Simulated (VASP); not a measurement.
# NaTeO3 (Pm-3m) in VASP: a series of runs

Runs on NaTeO3. Level: PBEsol. Tasks: single point.

Everything below comes from runs of VASP 6.6.1. Logs are shortened: lines on timing, memory, paths and dates and some standing lists are left out, and cuts for length are marked.

## Step 1: The cell of the first run

The structure is cubic, space group Pm-3m (No. 221). Conventional cell: a = 4.066 Å, b = 4.066 Å, c = 4.066 Å, α = 90.00°, β = 90.00°, γ = 90.00°. Na (site symmetry m-3m) has 12 O at 2.88 Å and 8 Te at 3.52 Å within 3.8 Å. Te (site symmetry m-3m) has 6 O at 2.03 Å within 2.7 Å. Within 2.7 Å of O (site symmetry 4/mmm) lie 2 Te at 2.03 Å.

## Step 2: Single point, PBEsol

Input file INCAR:

```
ALGO     = Normal         # electronic algorithm
EDIFF    = 1E-6           # SCF threshold, eV
ENCUT    = 600            # plane-wave cutoff, eV
GGA      = PS             # functional
GGA_COMPAT= F            
ISIF     = 2              # what is computed and relaxed
ISMEAR   = -1             # smearing method
LASPH    = T              # aspherical terms in the spheres
LCHARG   = F              # write CHGCAR
LREAL    = F              # projectors in reciprocal space
LWAVE    = F              # write WAVECAR
NBANDS   = 24             # bands
NELM     = 120            # most SCF steps
PREC     = Accurate       # precision mode
SIGMA    = 0.1            # smearing width, eV
```

Input file KPOINTS:

```
k-points
0
Gamma
  5 5 5
```

Input file POSCAR:

```
NaTeO3
1.0
    4.0663690000      0.0000000000      0.0000000000
    0.0000000000      4.0663690000      0.0000000000
    0.0000000000      0.0000000000      4.0663690000
Na Te O
1 1 3
Direct
    0.0000000000      0.0000000000      0.0000000000
    0.5000000000      0.5000000000      0.5000000000
    0.5000000000      0.5000000000      0.0000000000
    0.5000000000      0.0000000000      0.5000000000
    0.0000000000      0.5000000000      0.5000000000
```

Potentials or basis: VASP PAW PBE potentials, release 64 (Na_pv, Te, O).

Started as:

```sh
$ cat potpaw_PBE.64/Na_pv/POTCAR potpaw_PBE.64/Te/POTCAR potpaw_PBE.64/O/POTCAR > POTCAR
$ mpirun -np 1 vasp_std > vasp.out
```

OUTCAR:

```text
EDIFF = 1E-6
   ENCUT = 600
   GGA = PS
   ISIF = 2
   ISMEAR = -1
   LASPH = T
   LREAL = F
   NELM = 120
   PREC = Accurate

 ion  position               nearest neighbor table
   1  0.000  0.000  0.000-
   2  0.500  0.500  0.500-   3 2.03   4 2.03   5 2.03   3 2.03   4 2.03   5 2.03
   3  0.500  0.500  0.000-   2 2.03   2 2.03
   4  0.500  0.000  0.500-   2 2.03   2 2.03
   5  0.000  0.500  0.500-   2 2.03   2 2.03

  LATTYP: Found a simple cubic cell.
 ALAT       =     4.0663690000

  Lattice vectors:

 A1 = (   4.0663690000,   0.0000000000,   0.0000000000)
 A2 = (   0.0000000000,   4.0663690000,   0.0000000000)
 A3 = (   0.0000000000,   0.0000000000,   4.0663690000)

Analysis of symmetry for initial positions (statically):
=====================================================================
 Subroutine PRICEL returns:
 Original cell was already a primitive cell.

 Routine SETGRP: Setting up the symmetry group for a
 simple cubic supercell.

 Subroutine GETGRP returns: Found 48 space group operations
 (whereof 48 operations were pure point group operations)
 out of a pool of 48 trial point group operations.

The static configuration has the point symmetry O_h .

Analysis of symmetry for dynamics (positions and initial velocities):
=====================================================================
 Subroutine PRICEL returns:
 Original cell was already a primitive cell.

 Routine SETGRP: Setting up the symmetry group for a
 simple cubic supercell.

 Subroutine GETGRP returns: Found 48 space group operations
 (whereof 48 operations were pure point group operations)
 out of a pool of 48 trial point group operations.

The dynamic configuration has the point symmetry O_h .

 Subroutine INISYM returns: Found 48 space group operations
 (whereof 48 operations are pure point group operations),
 and found     1 'primitive' translations

----------------------------------------------------------------------------------------

                                     Primitive cell

  volume of cell :      67.2389

  direct lattice vectors                    reciprocal lattice vectors
     4.066369000  0.000000000  0.000000000     0.245919640  0.000000000  0.000000000
[... 73 lines left out ...]
   LSORBIT =      F    spin-orbit coupling
   LASPH  =      T    aspherical Exc in radial PAW
   ENCUT  =  600.0 eV  44.10 Ry    6.64 a.u.   8.12  8.12  8.12*2*pi/ulx,y,z
   NELM   =    120;   NELMIN=  2; NELMDL= -5     # of ELM steps
   EDIFF  = 0.1E-05   stopping-criterion for ELM
   LREAL  =      F    real-space projection
   EDIFFG = 0.1E-04   stopping-criterion for IOM
   NSW    =      0    number of steps for IOM
   IBRION =     -1    ionic relax: 0-MD 1-quasi-New 2-CG
   NFREE  =      0    steps in history (QN), initial steepest desc. (CG)
   ISIF   =      2    stress and relaxation
   ISYM   =      2    0-nonsym 1-usesym 2-fastsym
   POTIM  = 0.5000    time-step for ionic-motion
   TEBEG  =    0.0;   TEEND  =   0.0 temperature during run
   PSTRESS=    0.0 pullay stress
   NELECT =      31.0000    total number of electrons
   NUPDOWN=      -1.0000    fix difference up-down
   EMIN   =  10.00;   EMAX   =-10.00  energy-range for DOS
   EFERMI =   0.00;   METHOD = LEGACY
   ISMEAR =    -1;   SIGMA  =   0.10  broadening in eV -4-tet -1-fermi 0-gaus
   EFERMI_NEDOS =   21; number of points for ismear=-14 and -15
   IALGO  =     38    algorithm
   IMIX   =      4    mixing-type and parameters
     AMIX     =   0.40;   BMIX     =  1.00
     AMIX_MAG =   1.60;   BMIX_MAG =  1.00
  volume/ion in A,a.u.               =      13.45        90.75
  Fermi-wavevector in a.u.,A,eV,Ry     =   1.264703  2.389942 21.762167  1.599474
  Thomas-Fermi vector in A             =   2.397995
   LORBIT       =      0    0 simple, 1 ext, 2 COOP (PROOUT), +10 PAW based schemes
   GGA     = PS    functional components
   LHFCALC =     F    Hartree Fock is set to
   AEXX    =    0.0000 exact exchange contribution
   IVDW    =     0    specifies the selected vdW correction
   LEPSILON=     F    determine dielectric tensor
   LRPA    =     F    only Hartree local field effects (RPA)
 non-spin polarized calculation
  energy-cutoff  :      600.00
  volume of cell :       67.24
 maximum number of plane-waves:      2257
   NGX = 17   NGY = 17   NGZ = 17

 number of electron      31.0000012 magnetization

 Free energy of the ion-electron system (eV)
  ---------------------------------------------------
  ext. energy  EPLUGINS =         0.00000000
  ---------------------------------------------------
  free energy    TOTEN  =       -26.67815608 eV

  energy without entropy =      -26.63339434  energy(sigma->0) =      -26.65577521

 E-fermi :   4.5945     XC(G=0): -10.0971

 val. band max:        4.4454687839   @ k =   0.4000   0.2000   0.0000
 cond. band min:       4.6289507860   @ k =   0.4000   0.2000   0.2000
 fundamental gap:      0.1834820022
 Fermi energy:         4.5944723438

 k-point     1 :       0.0000    0.0000    0.0000
  band No.  band energies     occupation
      1     -18.3241      2.00000
      2     -18.3241      2.00000
      3     -18.3241      2.00000
      4     -15.9674      2.00000
      5     -12.7923      2.00000
      6     -12.7923      2.00000
[... 259 lines left out ...]
     23      14.5910      0.00000
     24      17.6875      0.00000

------------------------ aborting loop because EDIFF is reached ----------------------------------------

  FORCE on cell =-STRESS in cart. coord.  units (eV):
  Direction    XX          YY          ZZ          XY          YZ          ZX
  --------------------------------------------------------------------------------------
  -------------------------------------------------------------------------------------
  Total       -1.4236087     -1.4236087     -1.4236087     -0.0000000     -0.0000000     -0.0000000
  in kB      -33.9219548    -33.9219548    -33.9219548     -0.0000000     -0.0000000     -0.0000000
  external PRESSURE =     -33.9219548 kB  Pullay stress =       0.0000000 kB

 VOLUME and BASIS-vectors are now :
 -----------------------------------------------------------------------------
  energy-cutoff  :      600.00
  volume of cell :       67.24
      direct lattice vectors                 reciprocal lattice vectors
     4.066369000  0.000000000  0.000000000     0.245919640  0.000000000  0.000000000
     0.000000000  4.066369000  0.000000000     0.000000000  0.245919640  0.000000000
     0.000000000  0.000000000  4.066369000     0.000000000  0.000000000  0.245919640

 POSITION                                       TOTAL-FORCE (eV/Angst)
 -----------------------------------------------------------------------------------
      0.00000      0.00000      0.00000         0.000000      0.000000      0.000000
      2.03318      2.03318      2.03318         0.000000      0.000000      0.000000
      2.03318      2.03318      0.00000         0.000000      0.000000      0.000000
      2.03318      0.00000      2.03318         0.000000      0.000000      0.000000
      0.00000      2.03318      2.03318         0.000000      0.000000      0.000000
 -----------------------------------------------------------------------------------
    total drift:                                0.000000     -0.000000     -0.000000

  FREE ENERGIE OF THE ION-ELECTRON SYSTEM (eV)
  ---------------------------------------------------
  free  energy   TOTEN  =       -26.6781560772 eV

  energy  without entropy=      -26.6333943388  energy(sigma->0) =      -26.65577521
```

stdout:

```text
POSCAR found type information on POSCAR NaTeO
 POSCAR found :  3 types and       5 ions
 scaLAPACK will be used
 -----------------------------------------------------------------------------
|                                                                             |
|                                                                             |
|     You enforced a specific xc type in the INCAR file but a different       |
|     I HOPE YOU KNOW WHAT YOU ARE DOING!                                     |
|                                                                             |
 -----------------------------------------------------------------------------

 LDA part: xc-table for (Slater+PW92), standard interpolation
 POSCAR, INCAR and KPOINTS ok, starting setup
 FFT: planning ... GRIDC
 FFT: planning ... GRID_SOFT
 FFT: planning ... GRID
 WAVECAR not read
 entering main loop
```

Wall time 36 s (1 thread of Intel Xeon 8481C, shared host); peak memory 0.18 GiB.

What came out:

```yaml
Free_energy: -26.6782 eV
Pressure: -3.4 GPa
Band_gap_on_the_k_mesh: zero (an odd number of electrons rules out a gap without spin polarisation)
```

Caveat: the cell stands under tension; the PAW data sets were made with another functional, which shifts forces and pressure a little; spin-orbit coupling is left out, which moves the levels of the heavy elements; an odd number of electrons without spin polarisation forces a metal; a magnetic or distorted state may lie lower.

## Step 3: Single point, PBEsol

Input file INCAR:

```
SYSTEM = NaTeO3
ALGO = Normal
EDIFF = 1E-6
ENCUT = 600
GGA = PS
GGA_COMPAT = .FALSE.
ISIF = 2
ISMEAR = -1
LASPH = .TRUE.
LCHARG = .TRUE.
LELF = .TRUE.
LREAL = .FALSE.
LVHAR = .TRUE.
LWAVE = .FALSE.
NBANDS = 24
NELM = 120
PREC = Accurate
SIGMA = 0.1
```

Input file KPOINTS:

```
k-points
0
G
  5 5 5
  0 0 0
```

POSCAR is that of step 2.

Potentials or basis: VASP PAW PBE potentials, release 64 (Na_pv, Te, O).

Started as:

```sh
$ cat potpaw_PBE.64/Na_pv/POTCAR potpaw_PBE.64/Te/POTCAR potpaw_PBE.64/O/POTCAR > POTCAR
$ mpirun -np 1 vasp_std > vasp.out
```

Wall time 42 s (1 thread of Intel Xeon 8481C, shared host); peak memory 0.18 GiB.

It converged, with:

* Free energy: -26.6782 eV
* Pressure: -3.4 GPa
* Band gap on the k mesh: zero (an odd number of electrons rules out a gap without spin polarisation)

Levels at points of the mesh, in eV from the Fermi level:
```csv
k point,band 13,band 14,band 15,band 16,band 17,band 18,band 19,band 20
"(0.00, 0.00, 0.00)",-2.48,-2.28,-2.28,-2.28,3.59,9.03,9.03,9.03
```

Caveat: the cell stands under tension; the PAW data sets were made with another functional, which shifts forces and pressure a little; spin-orbit coupling is left out, which moves the levels of the heavy elements; an odd number of electrons without spin polarisation forces a metal; a magnetic or distorted state may lie lower.

The gap in the log of VASP goes by the Fermi energy; the results here count the filled bands.